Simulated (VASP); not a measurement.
# LiZn (Fd-3m) in VASP: notebook

LiZn is run at these levels: r2SCAN; tasks: single point, relaxation of cell and atoms.

Program: VASP 6.6.1. These are calculated values, not measurements. Logs are shortened: lines on timing, memory, paths and dates and some standing lists are left out, and cuts for length are marked.

## (1) The cell of the first run

It takes space group Fd-3m (No. 227, cubic). Conventional cell: a = 6.136 Å, b = 6.136 Å, c = 6.136 Å, α = 90.00°, β = 90.00°, γ = 90.00°. Li (site symmetry -43m) has 4 Li at 2.66 Å and 10 Zn at 2.66 to 3.07 Å within 3.5 Å. Zn (site symmetry -43m) has 10 Li at 2.66 to 3.07 Å and 4 Zn at 2.66 Å within 3.5 Å.

## (2) Single point, r2SCAN

POSCAR reads:

```
LiZn
1.0
    0.0000000000      3.0680622100      3.0680622100
    3.0680622100      0.0000000000      3.0680622100
    3.0680622100      3.0680622100      0.0000000000
Li Zn
2 2
Direct
    0.0000000000      0.0000000000      0.0000000000
    0.2500000000      0.2500000000      0.2500000000
    0.5000000000      0.5000000000      0.5000000000
    0.7500000000      0.7500000000      0.7500000000
```

INCAR.step1 reads:

```
SYSTEM = LiZn
  PREC = Accurate
  ENCUT = 520
  ISMEAR = -1
  SIGMA = 0.1
  LREAL = .False.
  LASPH = .True.
  NELM = 80
  NBANDS = 23
  GGA = PE
  ALGO = Normal
  EDIFF = 1E-4
  LWAVE = .True.
  LCHARG = .False.
```

INCAR.step2 reads:

```
SYSTEM = LiZn
  PREC = Accurate
  ENCUT = 520
  EDIFF = 1E-6
  ISMEAR = -1
  SIGMA = 0.1
  LREAL = .False.
  LASPH = .True.
  NELM = 80
  ALGO = Normal
  ISIF = 2
  LWAVE = .False.
  LCHARG = .True.
  METAGGA = R2SCAN
  LMIXTAU = .True.
  LELF = .True.
  LVHAR = .True.
  NBANDS = 23
  ISTART = 1
```

KPOINTS reads:

```
regular mesh
0
Gamma
  10 10 10
  0 0 0
```

Potentials or basis: VASP PAW PBE potentials, release 64 (Li_sv, Zn).

Launch:

```
cat potpaw_PBE.64/Li_sv/POTCAR potpaw_PBE.64/Zn/POTCAR > POTCAR
cp INCAR.step1 INCAR
mpirun -np 1 vasp_std > vasp.out
cp INCAR.step2 INCAR
mpirun -np 1 vasp_std > vasp.out
```

OUTCAR:

```text
SYSTEM = LiZn
   PREC = Accurate
   ENCUT = 520
   EDIFF = 1E-6
   ISMEAR = -1
   LREAL = .False.
   LASPH = .True.
   NELM = 80
   ISIF = 2
   METAGGA = R2SCAN
   ISTART = 1

 ion  position               nearest neighbor table
   1  0.000  0.000  0.000-   4 2.66   4 2.66   4 2.66   4 2.66
   2  0.250  0.250  0.250-   3 2.66   3 2.66   3 2.66   3 2.66
   3  0.500  0.500  0.500-   2 2.66   2 2.66   2 2.66   4 2.66   4 2.66   4 2.66   4 2.66   2 2.66

   4  0.750  0.750  0.750-   3 2.66   3 2.66   3 2.66   1 2.66   1 2.66   1 2.66   3 2.66   1 2.66

  LATTYP: Found a face centered cubic cell.
 ALAT       =     6.1361244200

  Lattice vectors:

 A1 = (   0.0000000000,   3.0680622100,   3.0680622100)
 A2 = (   3.0680622100,   0.0000000000,   3.0680622100)
 A3 = (   3.0680622100,   3.0680622100,   0.0000000000)

Analysis of symmetry for initial positions (statically):
=====================================================================
 Subroutine PRICEL returns:
 Original cell was already a primitive cell.

 Routine SETGRP: Setting up the symmetry group for a
 face centered cubic supercell.

 Subroutine GETGRP returns: Found 48 space group operations
 (whereof 24 operations were pure point group operations)
 out of a pool of 48 trial point group operations.

The static configuration has the point symmetry T_d .
 The point group associated with its full space group is O_h .

Analysis of symmetry for dynamics (positions and initial velocities):
=====================================================================
 Subroutine PRICEL returns:
 Original cell was already a primitive cell.

 Routine SETGRP: Setting up the symmetry group for a
 face centered cubic supercell.

 Subroutine GETGRP returns: Found 48 space group operations
 (whereof 24 operations were pure point group operations)
 out of a pool of 48 trial point group operations.

The dynamic configuration has the point symmetry T_d .
 The point group associated with its full space group is O_h .

 Subroutine INISYM returns: Found 48 space group operations
 (whereof 24 operations are pure point group operations),
 and found     1 'primitive' translations

----------------------------------------------------------------------------------------

                                     Primitive cell

  volume of cell :      57.7594

  direct lattice vectors                    reciprocal lattice vectors
     0.000000000  3.068062210  3.068062210    -0.162969316  0.162969316  0.162969316
     3.068062210  0.000000000  3.068062210     0.162969316 -0.162969316  0.162969316
     3.068062210  3.068062210  0.000000000     0.162969316  0.162969316 -0.162969316

  length of vectors
     4.338895188  4.338895188  4.338895188     0.282271135  0.282271135  0.282271135

  position of ions in fractional coordinates (direct lattice)
     0.000000000  0.000000000  0.000000000
     0.250000000  0.250000000  0.250000000
     0.500000000  0.500000000  0.500000000
     0.750000000  0.750000000  0.750000000

  ion indices of the primitive-cell ions
   primitive index   ion index
                 1           1
                 2           2
                 3           3
                 4           4

----------------------------------------------------------------------------------------

 KPOINTS: regular mesh

Automatic generation of k-mesh.
 Grid dimensions read from file:
 generate k-points for:   10   10   10

 Generating k-lattice:

  Cartesian coordinates                     Fractional coordinates (reciprocal lattice)
    -0.016296932  0.016296932  0.016296932     0.100000000  0.000000000  0.000000000
     0.016296932 -0.016296932  0.016296932     0.000000000  0.100000000  0.000000000
     0.016296932  0.016296932 -0.016296932     0.000000000  0.000000000  0.100000000

  Length of vectors
     0.028227114  0.028227114  0.028227114

  Shift w.r.t. Gamma in fractional coordinates (k-lattice)
     0.000000000  0.000000000  0.000000000

 Subroutine IBZKPT returns following result:
 ===========================================

 Found     47 irreducible k-points:

 Following reciprocal coordinates:
            Coordinates               Weight
  0.000000  0.000000  0.000000      1.000000
  0.100000  0.000000  0.000000      8.000000
  0.200000  0.000000  0.000000      8.000000
  0.300000  0.000000  0.000000      8.000000
  0.400000  0.000000  0.000000      8.000000
  0.500000  0.000000  0.000000      4.000000
[... 16 lines left out ...]
  0.300000  0.300000  0.000000      6.000000
  0.400000  0.300000  0.000000     24.000000
 [... further k-points ...]
   k-points           NKPTS =     47   k-points in BZ     NKDIM =     47   number of bands    NBANDS=     23
   number of dos      NEDOS =    301   number of ions     NIONS =      4
   total plane-waves  NPLWV =  32768
   dimension x,y,z NGX =    32 NGY =   32 NGZ =   32
   dimension x,y,z NGXF=    64 NGYF=   64 NGZF=   64
   ions per type =               2   2
   NGX,Y,Z   is equivalent  to a cutoff of  12.26, 12.26, 12.26 a.u.
   NGXF,Y,Z  is equivalent  to a cutoff of  24.52, 24.52, 24.52 a.u.
 SYSTEM =  LiZn
   PREC   = accura    normal or accurate (medium, high low for compatibility)
   ISTART =      1    job   : 0-new  1-cont  2-samecut
   ICHARG =      0    charge: 1-file 2-atom 10-const
   ISPIN  =      1    spin polarized calculation?
   LNONCOLLINEAR =      F non collinear calculations
   LSORBIT =      F    spin-orbit coupling
   LASPH  =      T    aspherical Exc in radial PAW
   ENCUT  =  520.0 eV  38.22 Ry    6.18 a.u.   8.07  8.07  8.07*2*pi/ulx,y,z
   NELM   =     80;   NELMIN=  2; NELMDL=  0     # of ELM steps
   EDIFF  = 0.1E-05   stopping-criterion for ELM
   LREAL  =      F    real-space projection
   EDIFFG = 0.1E-04   stopping-criterion for IOM
   NSW    =      0    number of steps for IOM
   IBRION =     -1    ionic relax: 0-MD 1-quasi-New 2-CG
   NFREE  =      0    steps in history (QN), initial steepest desc. (CG)
   ISIF   =      2    stress and relaxation
   ISYM   =      2    0-nonsym 1-usesym 2-fastsym
   POTIM  = 0.5000    time-step for ionic-motion
   TEBEG  =    0.0;   TEEND  =   0.0 temperature during run
   PSTRESS=    0.0 pullay stress
   NELECT =      30.0000    total number of electrons
   NUPDOWN=      -1.0000    fix difference up-down
   EMIN   =  10.00;   EMAX   =-10.00  energy-range for DOS
   EFERMI =   0.00;   METHOD = LEGACY
   ISMEAR =    -1;   SIGMA  =   0.10  broadening in eV -4-tet -1-fermi 0-gaus
   EFERMI_NEDOS =   21; number of points for ismear=-14 and -15
   IALGO  =     38    algorithm
   IMIX   =      4    mixing-type and parameters
     AMIX     =   0.40;   BMIX     =  1.00
     AMIX_MAG =   1.60;   BMIX_MAG =  1.00
  volume/ion in A,a.u.               =      14.44        97.44
  Fermi-wavevector in a.u.,A,eV,Ry     =   1.315955  2.486795 23.561725  1.731738
  Thomas-Fermi vector in A             =   2.446101
   LORBIT       =      0    0 simple, 1 ext, 2 COOP (PROOUT), +10 PAW based schemes
   METAGGA = R2SCAN    functional components
   LHFCALC =     F    Hartree Fock is set to
   AEXX    =    0.0000 exact exchange contribution
   IVDW    =     0    specifies the selected vdW correction
   LEPSILON=     F    determine dielectric tensor
   LRPA    =     F    only Hartree local field effects (RPA)
 non-spin polarized calculation
  energy-cutoff  :      520.00
  volume of cell :       57.76
 maximum number of plane-waves:      1588
   NGX = 17   NGY = 17   NGZ = 17

 number of electron      30.0000001 magnetization

 Free energy of the ion-electron system (eV)
  ---------------------------------------------------
  ext. energy  EPLUGINS =         0.00000000
  ---------------------------------------------------
  free energy    TOTEN  =       -23.47495564 eV

  energy without entropy =      -23.43555951  energy(sigma->0) =      -23.45525757

 E-fermi :   2.0135     XC(G=0): -10.7132

 val. band max:        1.9671324745   @ k =  -0.4000   0.3000   0.0000
 cond. band min:       2.1277766935   @ k =  -0.3000   0.3000   0.1000
 fundamental gap:      0.1606442190
 Fermi energy:         2.0134649311

 k-point     1 :       0.0000    0.0000    0.0000
  band No.  band energies     occupation
      1     -45.4943      2.00000
      2     -45.4390      2.00000
      3      -6.0639      2.00000
      4      -5.5011      2.00000
      5      -5.5011      2.00000
      6      -5.5011      2.00000
[... 15 lines left out ...]
     22       8.9598      0.00000
     23       8.9602      0.00000

 k-point     2 :       0.1000    0.0000    0.0000
  band No.  band energies     occupation
      1     -45.4934      2.00000
      2     -45.4401      2.00000
      3      -5.9710      2.00000
      4      -5.5345      2.00000
      5      -5.5345      2.00000
      6      -5.4967      2.00000
[... 15 lines left out ...]
     22       8.6562      0.00000
     23       9.3646      0.00000

 k-point     3 :       0.2000    0.0000    0.0000
  band No.  band energies     occupation
      1     -45.4905      2.00000
      2     -45.4429      2.00000
      3      -5.7326      2.00000
      4      -5.5539      2.00000
      5      -5.5538      2.00000
      6      -5.4834      2.00000
[... 15 lines left out ...]
     22       9.3799      0.00000
     23      10.8492      0.00000

 k-point     4 :       0.3000    0.0000    0.0000
  band No.  band energies     occupation
      1     -45.4864      2.00000
      2     -45.4470      2.00000
      3      -5.5519      2.00000
      4      -5.5518      2.00000
      5      -5.5333      2.00000
      6      -5.4554      2.00000
[... 15 lines left out ...]
     22       9.7652      0.00000
     23      12.2028      0.00000

 k-point     5 :       0.4000    0.0000    0.0000
  band No.  band energies     occupation
      1     -45.4822      2.00000
      2     -45.4510      2.00000
      3      -5.5322      2.00000
      4      -5.5321      2.00000
      5      -5.4869      2.00000
      6      -5.4311      2.00000
[... 15 lines left out ...]
     22      11.4543      0.00000
     23      13.4464      0.00000

 k-point     6 :       0.5000    0.0000    0.0000
  band No.  band energies     occupation
      1     -45.4803      2.00000
      2     -45.4528      2.00000
      3      -5.5147      2.00000
      4      -5.5146      2.00000
      5      -5.4791      2.00000
      6      -5.4516      2.00000
[... 15 lines left out ...]
     22      13.1264      0.00000
     23      13.7095      0.00000

 k-point     7 :       0.1000    0.1000    0.0000
  band No.  band energies     occupation
      1     -45.4930      2.00000
      2     -45.4405      2.00000
      3      -5.9390      2.00000
      4      -5.5619      2.00000
      5      -5.4998      2.00000
      6      -5.4998      2.00000
[... 353 lines left out ...]
     22      11.5975      0.00000
     23      12.8837      0.00000

 k-point    21 :      -0.3000    0.2000    0.0000
  band No.  band energies     occupation
      1     -45.4804      2.00000
      2     -45.4528      2.00000
      3      -5.5813      2.00000
      4      -5.5605      2.00000
      5      -5.4512      2.00000
      6      -5.4201      2.00000
[... 15 lines left out ...]
     22      11.2018      0.00000
     23      13.4546      0.00000

 k-point    22 :      -0.2000    0.2000    0.0000
  band No.  band energies     occupation
      1     -45.4847      2.00000
      2     -45.4486      2.00000
      3      -5.5943      2.00000
      4      -5.5409      2.00000
      5      -5.4666      2.00000
      6      -5.4326      2.00000
[... 15 lines left out ...]
     22      10.4403      0.00000
     23      13.7048      0.00000

 k-point    23 :       0.3000    0.3000    0.0000
  band No.  band energies     occupation
      1     -45.4829      2.00000
      2     -45.4505      2.00000
      3      -5.6201      2.00000
      4      -5.5015      2.00000
      5      -5.5015      2.00000
      6      -5.3994      2.00000
[... 15 lines left out ...]
     22      12.6581      0.00000
     23      12.6582      0.00000

 k-point    24 :       0.4000    0.3000    0.0000
  band No.  band energies     occupation
      1     -45.4788      2.00000
      2     -45.4544      2.00000
      3      -5.6130      2.00000
      4      -5.5060      2.00000
      5      -5.5058      2.00000
      6      -5.4043      2.00000
[... 15 lines left out ...]
     22      14.0569      0.00000
     23      14.1242      0.00000

 [... further k-points ...]

------------------------ aborting loop because EDIFF is reached ----------------------------------------

  FORCE on cell =-STRESS in cart. coord.  units (eV):
  Direction    XX          YY          ZZ          XY          YZ          ZX
  --------------------------------------------------------------------------------------
  -------------------------------------------------------------------------------------
  Total       -0.4239608     -0.4239608     -0.4239608      0.0000000      0.0000000      0.0000000
  in kB      -11.7601768    -11.7601768    -11.7601768      0.0000000      0.0000000      0.0000000
  external PRESSURE =     -11.7601768 kB  Pullay stress =       0.0000000 kB

 VOLUME and BASIS-vectors are now :
 -----------------------------------------------------------------------------
  energy-cutoff  :      520.00
  volume of cell :       57.76
      direct lattice vectors                 reciprocal lattice vectors
     0.000000000  3.068062210  3.068062210    -0.162969316  0.162969316  0.162969316
     3.068062210  0.000000000  3.068062210     0.162969316 -0.162969316  0.162969316
     3.068062210  3.068062210  0.000000000     0.162969316  0.162969316 -0.162969316

 POSITION                                       TOTAL-FORCE (eV/Angst)
 -----------------------------------------------------------------------------------
      0.00000      0.00000      0.00000         0.000000      0.000000      0.000000
      1.53403      1.53403      1.53403        -0.000000     -0.000000     -0.000000
      3.06806      3.06806      3.06806         0.000000      0.000000      0.000000
      4.60209      4.60209      4.60209        -0.000000     -0.000000     -0.000000
 -----------------------------------------------------------------------------------
    total drift:                               -0.000000     -0.000000      0.000000

  FREE ENERGIE OF THE ION-ELECTRON SYSTEM (eV)
  ---------------------------------------------------
  free  energy   TOTEN  =       -23.4749556359 eV

  energy  without entropy=      -23.4355595118  energy(sigma->0) =      -23.45525757
```

It took 2.4 min on 1 thread of Intel Xeon Platinum 8124M at 3.00GHz (Skylake/Cascade Lake), shared host; peak memory 0.21 GiB.

What came out:

| Quantity | Value |
| --- | --- |
| Free energy | -23.4750 eV |
| Band gap on the k mesh | zero (bands 15 and 16 overlap by 5.22 eV) |

Caveat: the cutoff is under 1.25 times the usual one of these potentials, so pressure, stress and relaxed cells hold a basis-set (Pulay) error; the PAW data sets were made with another functional, which shifts forces and pressure a little.

(Part 1 of 2 ends here.)
